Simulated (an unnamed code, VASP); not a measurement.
# Cross-check of K2LiAlH6 between VASP and the unnamed code

Wanted: the spread between two codes on one cell, functional and k mesh. The cell is taken from a series of runs on this material, whose earlier steps may have relaxed, scaled, displaced or heated it; both programs get it as it stands.

Calculated with the unnamed code; plane waves, with VASP 6.6.1 beside it; PBE with D4.

## Step 1: The starting structure

Symmetry: Fm-3m, No. 225, cubic system. The conventional cell has a = 7.761 Å, b = 7.761 Å, c = 7.761 Å, α = 90.00°, β = 90.00°, γ = 90.00°. K has 12 H at 2.75 Å nearest. Nearest to Li lie 6 H at 2.11 Å. Nearest to Al lie 6 H at 1.77 Å. Nearest to H lie 1 Al at 1.77 Å and 1 Li at 2.11 Å and 4 H at 2.50 Å and 4 K at 2.75 Å. Farther neighbours are not listed.

As a file:

```xyz
10
Lattice="0.0000 3.8803 3.8803 3.8803 0.0000 3.8803 3.8803 3.8803 0.0000" Properties=species:S:1:pos:R:3 pbc="T T T"
K     5.8205    5.8205    5.8205
K     1.9402    1.9402    1.9402
Li    3.8803    3.8803    3.8803
Al    0.0000    0.0000    0.0000
H     1.7686    3.8803    3.8803
H     3.8803    5.9921    3.8803
H     5.9921    3.8803    3.8803
H     3.8803    1.7686    3.8803
H     3.8803    3.8803    1.7686
H     3.8803    3.8803    5.9921
```

## Step 2: VASP: relaxation of cell and atoms, PBE with D4

The relaxed volume is the usual yardstick between codes: in a stiff, nearly cubic crystal its relative difference is about their pressure difference at one cell divided by the bulk modulus.

Lines of VASP's logs that name or quote its potential files are left out.

INCAR

```
SYSTEM = K2LiAlH6
  ALGO = Normal
  EDIFF = 1E-6
  EDIFFG = -0.005
  ENCUT = 600
  GGA = PE
  IBRION = 2
  ISIF = 3
  ISMEAR = 0
  IVDW = 13
  LASPH = .True.
  LCHARG = .False.
  LREAL = .False.
  LWAVE = .False.
  NELM = 60
  NSW = 80
  PREC = Accurate
  SIGMA = 0.02
```

POSCAR

```
K2LiAlH6
1.0
    0.0000000000      3.8803495304      3.8803495304
    3.8803495304      0.0000000000      3.8803495304
    3.8803495304      3.8803495304      0.0000000000
K Li Al H
2 1 1 6
Direct
    0.7500000000      0.7500000000      0.7500000000
    0.2500000000      0.2500000000      0.2500000000
    0.5000000000      0.5000000000      0.5000000000
    0.0000000000      0.0000000000      0.0000000000
    0.7721073600      0.2278926400      0.2278926400
    0.7721073600      0.2278926400      0.7721073600
    0.2278926400      0.7721073600      0.7721073600
    0.2278926400      0.7721073600      0.2278926400
    0.2278926400      0.2278926400      0.7721073600
    0.7721073600      0.7721073600      0.2278926400
```

KPOINTS

```
k-points
0
Gamma
  6 6 6
  0 0 0
```

PAW data sets: K_sv, Li_sv, Al and H (PBE family, release 64).

Command:

```bash
$ mpirun -np 1 vasp_std > vasp.out
```

Numbers of over 12 decimals in the logs are rounded to 6 here.

Output:

```text
[banner, memory and clock lines left out]
POSCAR found type information on POSCAR K LiAlH
 POSCAR found :  4 types and      10 ions
 LDA part: xc-table for (Slater+PW92), standard interpolation
 POSCAR, INCAR and KPOINTS ok, starting setup
 FFT: planning ... GRIDC
 FFT: planning ... GRID_SOFT
 FFT: planning ... GRID
 WAVECAR not read
 entering main loop
N       E                     dE             d eps       ncg     rms          rms(c)
DAV:   1     0.189758564940E+03    0.18976E+03   -0.14341E+04   672   0.144E+03
DAV:   2    -0.161551839868E+02   -0.20591E+03   -0.19531E+03   814   0.364E+02
DAV:   3    -0.320714975256E+02   -0.15916E+02   -0.15860E+02  1137   0.789E+01
DAV:   4    -0.329485361720E+02   -0.87704E+00   -0.87203E+00   975   0.168E+01
DAV:   5    -0.330088827066E+02   -0.60347E-01   -0.60344E-01   992   0.310E+00    0.897E+00
DAV:   6    -0.312939358122E+02    0.17149E+01   -0.13050E+00   772   0.620E+00    0.552E+00
DAV:   7    -0.306941504030E+02    0.59979E+00   -0.20757E+00   767   0.659E+00    0.268E+00
DAV:   8    -0.307332611936E+02   -0.39111E-01   -0.29409E-01   915   0.357E+00    0.136E+00
DAV:   9    -0.307248334715E+02    0.84277E-02   -0.19759E-02   863   0.996E-01    0.301E-01
DAV:  10    -0.307252892113E+02   -0.45574E-03   -0.27678E-03  1084   0.254E-01    0.106E-01
DAV:  11    -0.307253913357E+02   -0.10212E-03   -0.30916E-04  1047   0.121E-01    0.475E-02
DAV:  12    -0.307253850573E+02    0.62784E-05   -0.40115E-05   920   0.444E-02    0.878E-03
DAV:  13    -0.307253878746E+02   -0.28174E-05   -0.39441E-06   746   0.131E-02    0.389E-03
DAV:  14    -0.307253881611E+02   -0.28642E-06   -0.54455E-07   598   0.594E-03
   1 F= -.31601381E+02 E0= -.31601381E+02  d E =-.316014E+02
[...]
2 F= -.31605578E+02 E0= -.31605578E+02  d E =-.419688E-02
[...]
3 F= -.31606829E+02 E0= -.31606829E+02  d E =-.544766E-02
[...]
4 F= -.31607341E+02 E0= -.31607341E+02  d E =-.512781E-03
       N       E                     dE             d eps       ncg     rms          rms(c)
DAV:   1    -0.307329999535E+02   -0.86774E-03   -0.18157E-01   702   0.365E+00    0.539E-01
DAV:   2    -0.307288619122E+02    0.41380E-02   -0.14149E-02   908   0.104E+00    0.229E-01
DAV:   3    -0.307273986407E+02    0.14633E-02   -0.35320E-03   896   0.459E-01    0.192E-01
DAV:   4    -0.307274727446E+02   -0.74104E-04   -0.74023E-04  1118   0.114E-01    0.462E-02
DAV:   5    -0.307275008512E+02   -0.28107E-04   -0.12983E-04  1297   0.609E-02    0.142E-02
DAV:   6    -0.307275039772E+02   -0.31261E-05   -0.32317E-06   780   0.133E-02    0.506E-03
DAV:   7    -0.307275060363E+02   -0.20591E-05   -0.28949E-07   449   0.433E-03    0.110E-03
DAV:   8    -0.307275057333E+02    0.30299E-06   -0.74695E-08   411   0.237E-03
   5 F= -.31607874E+02 E0= -.31607874E+02  d E =-.104539E-02
[... lines that VASP prints between these steps are left out, but for these:]
 reached required accuracy - stopping structural energy minimisation
```

Parts of OUTCAR (step 2):

```text
 ion  position               nearest neighbor table
   1  0.750  0.750  0.750-   4 3.36   4 3.36   4 3.36   4 3.36
   2  0.250  0.250  0.250-   4 3.36   4 3.36   4 3.36   4 3.36
   3  0.500  0.500  0.500-
   4  0.000  0.000  0.000-   5 1.77   6 1.77   7 1.77   8 1.77   9 1.77  10 1.77   1 3.36   1 3.36
                             1 3.36   2 3.36   1 3.36   2 3.36   2 3.36   2 3.36
   5  0.772  0.228  0.228-   4 1.77
   6  0.772  0.228  0.772-   4 1.77
   7  0.228  0.772  0.772-   4 1.77
   8  0.228  0.772  0.228-   4 1.77
   9  0.228  0.228  0.772-   4 1.77
  10  0.772  0.772  0.228-   4 1.77

----------------------------------------------------------------------------------------

  volume of cell :     116.8537

  direct lattice vectors                    reciprocal lattice vectors
     0.000000000  3.880349530  3.880349530    -0.128854372  0.128854372  0.128854372
     3.880349530  0.000000000  3.880349530     0.128854372 -0.128854372  0.128854372
     3.880349530  3.880349530  0.000000000     0.128854372  0.128854372 -0.128854372

 Following reciprocal coordinates:
            Coordinates               Weight
  0.000000  0.000000  0.000000      1.000000
  0.166667  0.000000  0.000000      8.000000
  0.333333  0.000000  0.000000      8.000000
  0.500000  0.000000  0.000000      4.000000
  0.166667  0.166667  0.000000      6.000000
  0.333333  0.166667  0.000000     24.000000
[...]
band No.  band energies     occupation
      1     -44.7929      2.00000
      2     -28.5127      2.00000
      3     -28.4970      2.00000
      4     -12.2222      2.00000
      5     -12.1386      2.00000
      6     -12.0992      2.00000
      7     -12.0809      2.00000
      8     -12.0531      2.00000
      9     -11.9625      2.00000
     10      -5.5162      2.00000
     11      -2.9907      2.00000
     12      -2.2240      2.00000
     13      -1.8392      2.00000
     14      -0.7017      2.00000
     15      -0.5725      2.00000
     16       4.2411      0.00000
     17       5.2415      0.00000
     18       6.1224      0.00000
     19       6.3908      0.00000
     20       6.5580      0.00000
     21       6.9625      0.00000

 k-point     9 :      -0.1667    0.1667    0.0000
  band No.  band energies     occupation
      1     -44.7928      2.00000
      2     -28.5233      2.00000
      3     -28.4871      2.00000
      4     -12.1958      2.00000
      5     -12.1234      2.00000
      6     -12.1026      2.00000
      7     -12.0698      2.00000
      8     -12.0377      2.00000
      9     -11.9572      2.00000
     10      -5.8458      2.00000
     11      -2.7228      2.00000
     12      -2.3071      2.00000
     13      -2.0428      2.00000
     14      -0.5600      2.00000
     15      -0.2299      2.00000
     16       3.8434      0.00000
     17       5.6517      0.00000
     18       5.7203      0.00000
     19       6.0249      0.00000
     20       6.4286      0.00000
     21       6.9752      0.00000

 k-point    10 :       0.3333    0.3333    0.0000
  band No.  band energies     occupation
      1     -44.7929      2.00000
      2     -28.5184      2.00000
      3     -28.4913      2.00000
      4     -12.2446      2.00000
      5     -12.2125      2.00000
      6     -12.2125      2.00000
      7     -11.9766      2.00000
      8     -11.9494      2.00000
      9     -11.9494      2.00000
     10      -5.5362      2.00000
     11      -2.7782      2.00000
     12      -2.1737      2.00000
     13      -2.1737      2.00000
     14      -1.3324      2.00000
     15       0.2902      2.00000
     16       4.7313      0.00000
     17       5.0266      0.00000
     18       5.6509      0.00000
     19       5.6509      0.00000
     20       6.9090      0.00000
     21       7.1365      0.00000

 k-point    11 :       0.5000    0.3333    0.0000
  band No.  band energies     occupation
      1     -44.7929      2.00000
      2     -28.5125      2.00000
      3     -28.4968      2.00000
      4     -12.2961      2.00000
      5     -12.2176      2.00000
      6     -12.2093      2.00000
      7     -11.9661      2.00000
      8     -11.9586      2.00000
      9     -11.9357      2.00000
     10      -5.3125      2.00000
     11      -2.8722      2.00000
     12      -2.3129      2.00000
     13      -2.0658      2.00000
     14      -1.3762      2.00000
     15       0.1373      2.00000
     16       4.6163      0.00000
     17       5.4357      0.00000
     18       5.8376      0.00000
     19       6.0330      0.00000
     20       6.5042      0.00000
     21       7.4085      0.00000

------------------------ aborting loop because EDIFF is reached ----------------------------------------

  DFT-D4 for vdW energy calculation

  Edisp (eV):   -0.88037

  FORCE on cell =-STRESS in cart. coord.  units (eV):
  Direction    XX          YY          ZZ          XY          YZ          ZX
  --------------------------------------------------------------------------------------
  augment    35.84922    35.84922    35.84922     0.00004     0.00004     0.00004
  -------------------------------------------------------------------------------------
  Total       0.01210     0.01210     0.01210     0.00000    -0.00000    -0.00000
  in kB       0.16651     0.16651     0.16651     0.00000    -0.00000    -0.00000
  external pressure =        0.17 kB  Pullay stress =        0.00 kB

 VOLUME and BASIS-vectors are now :
 -----------------------------------------------------------------------------
  energy-cutoff  :      600.00
  volume of cell :      116.41
      direct lattice vectors                 reciprocal lattice vectors
     0.000000000  3.875387857  3.875387857    -0.129019344  0.129019344  0.129019344
     3.875387857  0.000000000  3.875387857     0.129019344 -0.129019344  0.129019344
     3.875387857  3.875387857 -0.000000000     0.129019344  0.129019344 -0.129019344

 POSITION                                       TOTAL-FORCE (eV/Angst)
 -----------------------------------------------------------------------------------
      5.81308      5.81308      5.81308         0.000000      0.000000      0.000000
      1.93769      1.93769      1.93769        -0.000000     -0.000000      0.000000
      3.87539      3.87539      3.87539         0.000000     -0.000000      0.000000
      0.00000      0.00000      0.00000         0.000000     -0.000000      0.000000
      1.78357      3.87539      3.87539         0.002073     -0.000000      0.000000
      3.87539      5.96721      3.87539         0.000000     -0.002073      0.000000
      5.96721      3.87539      3.87539        -0.002073     -0.000000      0.000000
      3.87539      1.78357      3.87539         0.000000      0.002073      0.000000
      3.87539      3.87539      1.78357         0.000000     -0.000000      0.002073
      3.87539      3.87539      5.96721         0.000000     -0.000000     -0.002073
 -----------------------------------------------------------------------------------
    total drift:                               -0.000000      0.000000      0.000000

  FREE ENERGIE OF THE ION-ELECTRON SYSTEM (eV)
  ---------------------------------------------------
  free  energy   TOTEN  =       -31.6078740060 eV

  energy  without entropy=      -31.6078740060  energy(sigma->0) =      -31.60787401

 reached required accuracy - stopping structural energy minimisation

[... 5 further parts left out ...]
```

CONTCAR:

```
K2LiAlH6
   1.00000000000000
     0.0000000000000000    3.8753878570747409    3.8753878570747409
     3.8753878570747409    0.0000000000000000    3.8753878570747409
     3.8753878570747409    3.8753878570747409   -0.0000000000000000
  K               Li              Al              H
     2     1     1     6
Direct
     0.7500000000000000    0.7500000000000000    0.7500000000000000
     0.2500000000000000    0.2500000000000000    0.2500000000000000
     0.5000000000000000    0.5000000000000000    0.5000000000000000
     0.0000000000000000    0.0000000000000000    0.0000000000000000
     0.7698853653068282    0.2301146346931719    0.2301146346931719
     0.7698853653068282    0.2301146346931719    0.7698853653068282
     0.2301146346931719    0.7698853653068282    0.7698853653068282
     0.2301146346931719    0.7698853653068282    0.2301146346931719
     0.2301146346931719    0.2301146346931719    0.7698853653068282
     0.7698853653068282    0.7698853653068282    0.2301146346931719
```

(Continued in part 2 of 2.)

[Lines on the potential files, build, host, timing and source positions are cut from VASP's logs without a mark.]

[Logs are printed without paths, hosts, clocks, repeated set-up lines and the standing remarks that a program may print on its own settings, such as how far it seeks lower states.]

[Hosts, paths, dates, database ids (printed as entryN), source tags and the programs' standing remarks are cut or masked in the printed files.]

[VASP runs that did not converge can be left out without a line of their own.]
